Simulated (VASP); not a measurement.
# HoCo2 (Fd-3m) in VASP: reference runs

Aim: a first look at HoCo2 with PBE, on the cell as given.

All numbers are computed with VASP 6.6.1; they aren't measurements. Logs are shortened: lines on timing, memory, paths and dates and some standing lists are left out, and cuts for length are marked.

## (1) The structure

Symmetry: Fd-3m, No. 227, cubic system. Conventional cell: a = 7.120 Å, b = 7.120 Å, c = 7.120 Å, α = 90.00°, β = 90.00°, γ = 90.00°. Ho (site symmetry -43m) has 12 Co at 2.95 Å and 4 Ho at 3.08 Å as nearest neighbours. Around Co (site symmetry -3m) lie 6 Co at 2.52 Å.

The cell is a database's computed one.

## (2) Single point, PBE, collinear spin, ferromagnetic start

The input, INCAR:

```
SYSTEM = HoCo2
  PREC = Accurate
  ENCUT = 520
  EDIFF = 1E-7
  ISMEAR = -1
  SIGMA = 0.05
  LREAL = .FALSE.
  LASPH = .TRUE.
  NELM = 120
  ALGO = Normal
  ISIF = 2
  LWAVE = .FALSE.
  LCHARG = .TRUE.
  ISPIN = 2
  MAGMOM = 4 4 2 2 2 2
  LORBIT = 11
  LMAXMIX = 6
  GGA = PE
  LELF = .TRUE.
  LVHAR = .TRUE.
  NBANDS = 52
```

The input, KPOINTS:

```
regular mesh
0
G
  7 7 7
  0 0 0
```

The input, POSCAR:

```
HoCo2
1.0
    0.0000000000      3.5597864190      3.5597864190
    3.5597864190      0.0000000000      3.5597864190
    3.5597864190      3.5597864190      0.0000000000
Ho Co
2 4
Direct
    0.7500000000      0.7500000000      0.7500000000
    0.5000000000      0.5000000000      0.5000000000
    0.1250000000      0.1250000000      0.1250000000
    0.6250000000      0.1250000000      0.1250000000
    0.1250000000      0.1250000000      0.6250000000
    0.1250000000      0.6250000000      0.1250000000
```

Potentials or basis: VASP PAW PBE potentials, release 64 (Ho, Co).

Run with:

```console
cat potpaw_PBE.64/Ho/POTCAR potpaw_PBE.64/Co/POTCAR > POTCAR
mpirun -np 1 vasp_std > vasp.out
```

OUTCAR:

```text
SYSTEM = HoCo2
   PREC = Accurate
   ENCUT = 520
   EDIFF = 1E-7
   ISMEAR = -1
   LREAL = .FALSE.
   LASPH = .TRUE.
   NELM = 120
   ISIF = 2
   ISPIN = 2
   LORBIT = 11
   GGA = PE

 ion  position               nearest neighbor table
   1  0.750  0.750  0.750-   4 2.95   6 2.95   6 2.95   3 2.95   4 2.95   5 2.95   3 2.95   4 2.95
                             5 2.95   3 2.95   5 2.95   6 2.95   2 3.08   2 3.08   2 3.08   2 3.08
   2  0.500  0.500  0.500-   4 2.95   6 2.95   6 2.95   3 2.95   4 2.95   5 2.95   3 2.95   3 2.95
                             5 2.95   4 2.95   5 2.95   6 2.95   1 3.08   1 3.08   1 3.08   1 3.08
   3  0.125  0.125  0.125-   4 2.52   5 2.52   6 2.52   5 2.52   6 2.52   4 2.52   2 2.95   1 2.95
                             2 2.95   1 2.95   2 2.95   1 2.95
   4  0.625  0.125  0.125-   3 2.52   5 2.52   6 2.52   3 2.52   5 2.52   6 2.52   2 2.95   1 2.95
                             1 2.95   1 2.95   2 2.95   2 2.95
   5  0.125  0.125  0.625-   3 2.52   3 2.52   4 2.52   6 2.52   6 2.52   4 2.52   1 2.95   2 2.95
                             2 2.95   1 2.95   2 2.95   1 2.95
   6  0.125  0.625  0.125-   3 2.52   5 2.52   3 2.52   4 2.52   5 2.52   4 2.52   2 2.95   1 2.95
                             1 2.95   2 2.95   2 2.95   1 2.95

  LATTYP: Found a face centered cubic cell.
 ALAT       =     7.1195728380

  Lattice vectors:

 A1 = (   0.0000000000,   3.5597864190,   3.5597864190)
 A2 = (   3.5597864190,   0.0000000000,   3.5597864190)
 A3 = (   3.5597864190,   3.5597864190,   0.0000000000)

Analysis of symmetry for initial positions (statically):
=====================================================================
 Subroutine PRICEL returns:
 Original cell was already a primitive cell.

 Routine SETGRP: Setting up the symmetry group for a
 face centered cubic supercell.

 Subroutine GETGRP returns: Found 48 space group operations
 (whereof 24 operations were pure point group operations)
 out of a pool of 48 trial point group operations.

The static configuration has the point symmetry T_d .
 The point group associated with its full space group is O_h .

Analysis of symmetry for dynamics (positions and initial velocities):
=====================================================================
 Subroutine PRICEL returns:
 Original cell was already a primitive cell.

 Routine SETGRP: Setting up the symmetry group for a
 face centered cubic supercell.

 Subroutine GETGRP returns: Found 48 space group operations
 (whereof 24 operations were pure point group operations)
 out of a pool of 48 trial point group operations.

The dynamic configuration has the point symmetry T_d .
 The point group associated with its full space group is O_h .

Analysis of structural, dynamic, and magnetic symmetry:
=====================================================================
 Subroutine PRICEL returns:
 Original cell was already a primitive cell.

 Routine SETGRP: Setting up the symmetry group for a
 face centered cubic supercell.

 Subroutine GETGRP returns: Found 48 space group operations
 (whereof 24 operations were pure point group operations)
 out of a pool of 48 trial point group operations.

The overall configuration has the point symmetry T_d .
 The point group associated with its full space group is O_h .

 Subroutine INISYM returns: Found 48 space group operations
 (whereof 24 operations are pure point group operations),
 and found     1 'primitive' translations

----------------------------------------------------------------------------------------

                                     Primitive cell

  volume of cell :      90.2198

  direct lattice vectors                    reciprocal lattice vectors
     0.000000000  3.559786419  3.559786419    -0.140457865  0.140457865  0.140457865
     3.559786419  0.000000000  3.559786419     0.140457865 -0.140457865  0.140457865
     3.559786419  3.559786419  0.000000000     0.140457865  0.140457865 -0.140457865

  length of vectors
     5.034298233  5.034298233  5.034298233     0.243280158  0.243280158  0.243280158

  position of ions in fractional coordinates (direct lattice)
     0.750000000  0.750000000  0.750000000
     0.500000000  0.500000000  0.500000000
     0.125000000  0.125000000  0.125000000
     0.625000000  0.125000000  0.125000000
     0.125000000  0.125000000  0.625000000
     0.125000000  0.625000000  0.125000000

  ion indices of the primitive-cell ions
   primitive index   ion index
                 1           1
                 2           2
                 3           3
                 4           4
                 5           5
                 6           6

----------------------------------------------------------------------------------------

 KPOINTS: regular mesh

Automatic generation of k-mesh.
 Grid dimensions read from file:
 generate k-points for:    7    7    7

 Generating k-lattice:

  Cartesian coordinates                     Fractional coordinates (reciprocal lattice)
    -0.020065409  0.020065409  0.020065409     0.142857143  0.000000000  0.000000000
     0.020065409 -0.020065409  0.020065409     0.000000000  0.142857143  0.000000000
     0.020065409  0.020065409 -0.020065409     0.000000000  0.000000000  0.142857143

  Length of vectors
     0.034754308  0.034754308  0.034754308

  Shift w.r.t. Gamma in fractional coordinates (k-lattice)
     0.000000000  0.000000000  0.000000000

 Subroutine IBZKPT returns following result:
 ===========================================

 Found     20 irreducible k-points:

 Following reciprocal coordinates:
            Coordinates               Weight
  0.000000  0.000000  0.000000      1.000000
  0.142857  0.000000  0.000000      8.000000
  0.285714  0.000000  0.000000      8.000000
  0.428571  0.000000  0.000000      8.000000
  0.142857  0.142857  0.000000      6.000000
  0.285714  0.142857  0.000000     24.000000
[... 12 lines left out ...]
 -0.428571  0.428571  0.142857     24.000000
 -0.285714  0.428571  0.142857     24.000000
   k-points           NKPTS =     20   k-points in BZ     NKDIM =     20   number of bands    NBANDS=     52
   number of dos      NEDOS =    301   number of ions     NIONS =      6
   total plane-waves  NPLWV =  64000
   dimension x,y,z NGX =    40 NGY =   40 NGZ =   40
   dimension x,y,z NGXF=    80 NGYF=   80 NGZF=   80
   ions per type =               2   4
   NGX,Y,Z   is equivalent  to a cutoff of  13.21, 13.21, 13.21 a.u.
   NGXF,Y,Z  is equivalent  to a cutoff of  26.42, 26.42, 26.42 a.u.
 SYSTEM =  HoCo2
   PREC   = accura    normal or accurate (medium, high low for compatibility)
   ISTART =      0    job   : 0-new  1-cont  2-samecut
   ICHARG =      2    charge: 1-file 2-atom 10-const
   ISPIN  =      2    spin polarized calculation?
   LNONCOLLINEAR =      F non collinear calculations
   LSORBIT =      F    spin-orbit coupling
   LASPH  =      T    aspherical Exc in radial PAW
   ENCUT  =  520.0 eV  38.22 Ry    6.18 a.u.   9.36  9.36  9.36*2*pi/ulx,y,z
   NELM   =    120;   NELMIN=  2; NELMDL= -5     # of ELM steps
   EDIFF  = 0.1E-06   stopping-criterion for ELM
   LREAL  =      F    real-space projection
   EDIFFG = 0.1E-05   stopping-criterion for IOM
   NSW    =      0    number of steps for IOM
   IBRION =     -1    ionic relax: 0-MD 1-quasi-New 2-CG
   NFREE  =      0    steps in history (QN), initial steepest desc. (CG)
   ISIF   =      2    stress and relaxation
   ISYM   =      2    0-nonsym 1-usesym 2-fastsym
   POTIM  = 0.5000    time-step for ionic-motion
   TEBEG  =    0.0;   TEEND  =   0.0 temperature during run
   PSTRESS=    0.0 pullay stress
   NELECT =      78.0000    total number of electrons
   NUPDOWN=      -1.0000    fix difference up-down
   EMIN   =  10.00;   EMAX   =-10.00  energy-range for DOS
   EFERMI =   0.00;   METHOD = LEGACY
   ISMEAR =    -1;   SIGMA  =   0.05  broadening in eV -4-tet -1-fermi 0-gaus
   EFERMI_NEDOS =   21; number of points for ismear=-14 and -15
   IALGO  =     38    algorithm
   IMIX   =      4    mixing-type and parameters
     AMIX     =   0.40;   BMIX     =  1.00
     AMIX_MAG =   1.60;   BMIX_MAG =  1.00
  volume/ion in A,a.u.               =      15.04       101.47
  Fermi-wavevector in a.u.,A,eV,Ry     =   1.559573  2.947166 33.093022  2.432269
  Thomas-Fermi vector in A             =   2.662912
   LORBIT       =     11    0 simple, 1 ext, 2 COOP (PROOUT), +10 PAW based schemes
   GGA     = PE    functional components
   LHFCALC =     F    Hartree Fock is set to
   AEXX    =    0.0000 exact exchange contribution
   IVDW    =     0    specifies the selected vdW correction
   LEPSILON=     F    determine dielectric tensor
   LRPA    =     F    only Hartree local field effects (RPA)
 spin polarized calculation
  energy-cutoff  :      520.00
  volume of cell :       90.22
 maximum number of plane-waves:      2448
 NGX is ok and might be reduce to    40
   NGX = 19   NGY = 19   NGZ = 19

 number of electron      78.0000012 magnetization       9.7925542

 number of electron      78.0000013 magnetization      11.5342309

 Free energy of the ion-electron system (eV)
  ---------------------------------------------------
  ext. energy  EPLUGINS =         0.00000000
  ---------------------------------------------------
  free energy    TOTEN  =       -42.12397146 eV

  energy without entropy =      -42.01342460  energy(sigma->0) =      -42.06869803

 E-fermi :   6.6647     XC(G=0): -12.4860

 val. band max:        6.6531344446   @ k =   0.1429   0.0000   0.0000
 cond. band min:       6.6824725204   @ k =  -0.4286   0.4286   0.0000
 fundamental gap:      0.0293380757
 Fermi energy:         6.6647224466

 spin component 1

 k-point     1 :       0.0000    0.0000    0.0000
  band No.  band energies     occupation
      1     -41.1154      1.00000
      2     -40.9382      1.00000
      3     -16.2953      1.00000
      4     -16.2953      1.00000
      5     -16.2953      1.00000
      6     -15.7245      1.00000
[... 43 lines left out ...]
     50       9.0045      0.00000
     51       9.0045      0.00000
[... 1024 lines left out ...]
     50       9.2463      0.00000
     51      10.1653      0.00000
 Fermi energy:         6.6647224466

 spin component 2

 k-point     1 :       0.0000    0.0000    0.0000
  band No.  band energies     occupation
      1     -39.5836      1.00000
      2     -39.3825      1.00000
      3     -15.3196      1.00000
      4     -15.3195      1.00000
      5     -15.3195      1.00000
      6     -14.6880      1.00000
[... 43 lines left out ...]
     50       9.5852      0.00000
     51       9.5852      0.00000
[... 1024 lines left out ...]
     50       9.6070      0.00000
     51      10.6453      0.00000
 [bands above 51 left out]

------------------------ aborting loop because EDIFF is reached ----------------------------------------

  FORCE on cell =-STRESS in cart. coord.  units (eV):
  Direction    XX          YY          ZZ          XY          YZ          ZX
  --------------------------------------------------------------------------------------
  -------------------------------------------------------------------------------------
  Total        0.5745735      0.5745735      0.5745735      0.0000000     -0.0000000     -0.0000000
  in kB       10.2036226     10.2036226     10.2036226      0.0000000     -0.0000000     -0.0000000
  external PRESSURE =      10.2036226 kB  Pullay stress =       0.0000000 kB

 VOLUME and BASIS-vectors are now :
 -----------------------------------------------------------------------------
  energy-cutoff  :      520.00
  volume of cell :       90.22
      direct lattice vectors                 reciprocal lattice vectors
     0.000000000  3.559786419  3.559786419    -0.140457865  0.140457865  0.140457865
     3.559786419  0.000000000  3.559786419     0.140457865 -0.140457865  0.140457865
     3.559786419  3.559786419  0.000000000     0.140457865  0.140457865 -0.140457865

 POSITION                                       TOTAL-FORCE (eV/Angst)
 -----------------------------------------------------------------------------------
      5.33968      5.33968      5.33968        -0.000000      0.000000      0.000000
      3.55979      3.55979      3.55979         0.000000     -0.000000     -0.000000
      0.88995      0.88995      0.88995         0.000000     -0.000000      0.000000
      0.88995      2.66984      2.66984         0.000000     -0.000000      0.000000
      2.66984      2.66984      0.88995         0.000000     -0.000000      0.000000
      2.66984      0.88995      2.66984         0.000000     -0.000000      0.000000
 -----------------------------------------------------------------------------------
    total drift:                               -0.000000     -0.000000      0.000000

  FREE ENERGIE OF THE ION-ELECTRON SYSTEM (eV)
  ---------------------------------------------------
  free  energy   TOTEN  =       -42.1239714639 eV

  energy  without entropy=      -42.0134245981  energy(sigma->0) =      -42.06869803

 total charge

# of ion       s       p       d       f       tot
--------------------------------------------------
    1        2.113   5.749   0.573  10.218  18.653
    2        2.113   5.749   0.573  10.218  18.653
    3        0.508   0.424   7.268   0.000   8.200
    4        0.508   0.424   7.268   0.000   8.200
    5        0.508   0.424   7.268   0.000   8.200
    6        0.508   0.424   7.268   0.000   8.200
--------------------------------------------------
tot          6.258  13.192  30.219  20.435  70.104

 magnetization (x)

# of ion       s       p       d       f       tot
--------------------------------------------------
    1       -0.001  -0.048  -0.079   3.595   3.467
    2       -0.001  -0.048  -0.079   3.595   3.467
    3       -0.006  -0.030   1.273   0.000   1.236
    4       -0.006  -0.030   1.273   0.000   1.236
    5       -0.006  -0.030   1.273   0.000   1.236
    6       -0.006  -0.030   1.273   0.000   1.236
--------------------------------------------------
tot         -0.026  -0.217   4.933   7.189  11.880
```

It took 25 min on 1 thread of Intel Xeon Platinum 8488C (Sapphire Rapids), shared host; peak memory 0.39 GiB.

Results:

```yaml
Free_energy: -42.1240 eV
Pressure: 1.0 GPa
Band_gap_on_the_k_mesh: none (metal or under the smearing width)
Net_moment: 11.53 μB per cell
Site_moments: Ho +3.47; Co +1.24 μB
Valence_electrons_inside_the_program's_atomic_spheres: Ho 18.65; Co 8.20
```

Caveat: the magnetic or orbital state may not be the lowest; spin-orbit coupling is left out, which moves the levels of the heavy elements; without U or exact exchange the f levels are misplaced, which can shift volumes. The state reached can hang on the start; a lower one may exist.
